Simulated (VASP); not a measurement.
# CSO (R3m) in VASP: notebook, part 2 of 2

VASP 6.6.1.

## Step 5: Single point, PBEsol (strain +0.050 along x and y, -0.050 along z)

INCAR

```
SYSTEM = CSO
ALGO = Normal
EDIFF = 1E-6
ENCUT = 600
GGA = PS
GGA_COMPAT = .FALSE.
ISIF = 2
ISMEAR = 0
LASPH = .TRUE.
LCHARG = .FALSE.
LREAL = .FALSE.
LWAVE = .FALSE.
NBANDS = 15
NELM = 120
PREC = Accurate
SIGMA = 0.05
```

KPOINTS

```
k-points
0
G
  6 6 6
  0 0 0
```

POSCAR

```
CSO
1.0
    3.4586884769      1.9968747232      1.9223435993
   -3.4586884769      1.9968747232      1.9223435993
    0.0000000000     -3.9937494464      1.9223435993
C S O
1 1 1
Direct
    0.7977030000      0.7977030000      0.7977030000
    0.5410040000      0.5410040000      0.5410040000
    0.9914930000      0.9914930000      0.9914930000
```

Potentials or basis: VASP PAW PBE potentials, release 64 (C, S, O).

Started as:

```console
> cat potpaw_PBE.64/C/POTCAR potpaw_PBE.64/S/POTCAR potpaw_PBE.64/O/POTCAR > POTCAR
> mpirun -np 1 vasp_std > vasp.out
```

OUTCAR:

```text
SYSTEM = CSO
   EDIFF = 1E-6
   ENCUT = 600
   GGA = PS
   ISIF = 2
   ISMEAR = 0
   LASPH = .TRUE.
   LREAL = .FALSE.
   NELM = 120
   PREC = Accurate

 ion  position               nearest neighbor table
   1  0.798  0.798  0.798-   3 1.12   2 1.48
   2  0.541  0.541  0.541-   1 1.48
   3  0.991  0.991  0.991-   1 1.12

  LATTYP: Found a trigonal (rhomboedric) cell.
 ALAT       =     4.4323176279
 COS(alpha) =    -0.2178425377

  Lattice vectors:

 A1 = (   3.4586884769,   1.9968747232,   1.9223435993)
 A2 = (  -3.4586884769,   1.9968747232,   1.9223435993)
 A3 = (   0.0000000000,  -3.9937494464,   1.9223435993)

Analysis of symmetry for initial positions (statically):
=====================================================================
 Subroutine PRICEL returns:
 Original cell was already a primitive cell.

 Routine SETGRP: Setting up the symmetry group for a
 trigonal (rhombohedral) supercell.

 Subroutine GETGRP returns: Found  6 space group operations
 (whereof  6 operations were pure point group operations)
 out of a pool of 12 trial point group operations.

[... 180 lines left out ...]
      8      -3.0216      2.00000
      9       2.6189      0.00000
     10       2.6189      0.00000
     11       2.8514      0.00000
     12       6.3163      0.00000
     13       8.6194      0.00000
     14       8.6194      0.00000
[... 401 lines left out ...]
      2     -16.6119      2.00000
      3      -8.8076      2.00000
      4      -7.8851      2.00000
      5      -7.7357      2.00000
      6      -7.2637      2.00000
      7      -3.2851      2.00000
      8      -3.1480      2.00000
      9       2.9976      0.00000
     10       3.1284      0.00000
     11       5.4217      0.00000
     12       6.1326      0.00000
     13       6.9773      0.00000
     14       7.3505      0.00000
     15       8.7463      0.00000

 [... further k-points ...]

------------------------ aborting loop because EDIFF is reached ----------------------------------------

  FORCE on cell =-STRESS in cart. coord.  units (eV):
  Direction    XX          YY          ZZ          XY          YZ          ZX
  --------------------------------------------------------------------------------------
  -------------------------------------------------------------------------------------
  Total       -0.1259756     -0.1259756     15.1030799     -0.0000000     -0.0000000      0.0000000
  in kB       -2.5336851     -2.5336851    303.7606891     -0.0000000     -0.0000000      0.0000000
  external PRESSURE =      99.5644397 kB  Pullay stress =       0.0000000 kB

 VOLUME and BASIS-vectors are now :
 -----------------------------------------------------------------------------
  energy-cutoff  :      600.00
  volume of cell :       79.66
      direct lattice vectors                 reciprocal lattice vectors
     3.458688477  1.996874723  1.922343599     0.144563468  0.083463757  0.173399455
    -3.458688477  1.996874723  1.922343599    -0.144563468  0.083463757  0.173399455
     0.000000000 -3.993749446  1.922343599     0.000000000 -0.166927514  0.173399455

 POSITION                                       TOTAL-FORCE (eV/Angst)
 -----------------------------------------------------------------------------------
      0.00000      0.00000      4.60038         0.000000     -0.000000     -2.306289
      0.00000      0.00000      3.11999         0.000000      0.000000     -4.801415
      0.00000      0.00000      5.71797         0.000000     -0.000000      7.107703
 -----------------------------------------------------------------------------------
    total drift:                                0.000000      0.000000     -0.000417

  FREE ENERGIE OF THE ION-ELECTRON SYSTEM (eV)
  ---------------------------------------------------
  free  energy   TOTEN  =       -20.2327643602 eV

  energy  without entropy=      -20.2327643602  energy(sigma->0) =      -20.23276436
```

stdout:

```text
POSCAR found type information on POSCAR C S O
 POSCAR found :  3 types and       3 ions
 scaLAPACK will be used
 -----------------------------------------------------------------------------
|                                                                             |
|                                                                             |
|     You enforced a specific xc type in the INCAR file but a different       |
|     I HOPE YOU KNOW WHAT YOU ARE DOING!                                     |
|                                                                             |
 -----------------------------------------------------------------------------

 LDA part: xc-table for (Slater+PW92), standard interpolation
 POSCAR, INCAR and KPOINTS ok, starting setup
 FFT: planning ... GRIDC
 FFT: planning ... GRID_SOFT
 FFT: planning ... GRID
 WAVECAR not read
 entering main loop
```

Wall time 32 s (1 thread of Intel Xeon (Emerald Rapids), shared host); peak memory 0.22 GiB.

Results:

| Item | Value |
| --- | --- |
| Free energy | -20.2328 eV |
| Pressure | 10.0 GPa |
| Largest force | 7.108 eV/Å |
| Band gap on the k mesh | 5.43 eV (least direct gap 5.48 eV) |

Forces on the atoms (eV/Å):
```
C    0.000  0.000 -2.306
S    0.000  0.000 -4.801
O    0.000  0.000  7.108
```

Stress tensor (GPa, compression positive):
```
-0.25  0.00  0.00
 0.00 -0.25  0.00
 0.00  0.00 30.38
```

Levels at points of the mesh, in eV from the valence-band top:
```
           k point  band 5  band 6  band 7  band 8  band 9  band 10  band 11  band 12
(0.00, 0.00, 0.00)   -4.66   -3.86   -0.04   -0.04    5.60     5.60     5.83     9.30
(0.50, 0.00, 0.00)   -4.67   -4.42   -0.35    0.00    5.93     6.10     8.07     9.21
(0.50, 0.50, 0.00)   -4.73   -3.91   -0.12   -0.05    5.59     5.73     7.84     8.89
(0.50, 0.50, 0.50)   -4.88   -4.42   -0.41   -0.41    6.30     6.30     8.80     9.53
```

Caveat: the cell differs from its parent crystal (strain +0.050 along x and y, -0.050 along z); the stress differs along the axes, from -0 to 30 GPa; this functional lacks dispersion, which holds the molecules together, so the pressure and a relaxed volume are unreliable; the PAW data sets were made with another functional, which shifts forces and pressure a little. A k mesh can miss the band edges.

## Step 6: Summary

```csv
cell,gap on the mesh (eV),pressure (GPa),largest force (eV/Å)
"a = 4.440 Å, angles 99.0°, 3 atoms",4.49,-7.7,5.09
"a = 4.225 Å, angles 99.0°, 3 atoms",4.87,-0.5,0.22
"a = 4.249 Å, angles 98.2°, 3 atoms",4.63,-4.9,2.92
"a = 4.432 Å, angles 102.6°, 3 atoms",5.43,10.0,7.11
```

Alike in all rows: task single point; level PBEsol; potentials or basis VASP PAW PBE potentials, release 64 (C, S, O); no spin polarisation; k mesh 6 × 6 × 6; cutoff (eV) 600; smearing gaussian 0.05 eV.

Caveats: this functional lacks dispersion, which holds the molecules together, so the pressure and a relaxed volume are unreliable; the PAW data sets were made with another functional, which shifts forces and pressure a little; the stress differs along the axes, from -23 to -0 GPa (at least some runs); the stress differs along the axes, from -15 to -0 GPa (at least some runs); the stress differs along the axes, from -0 to 30 GPa (at least some runs).

Absolute energies hang on the potentials; compare differences alone.
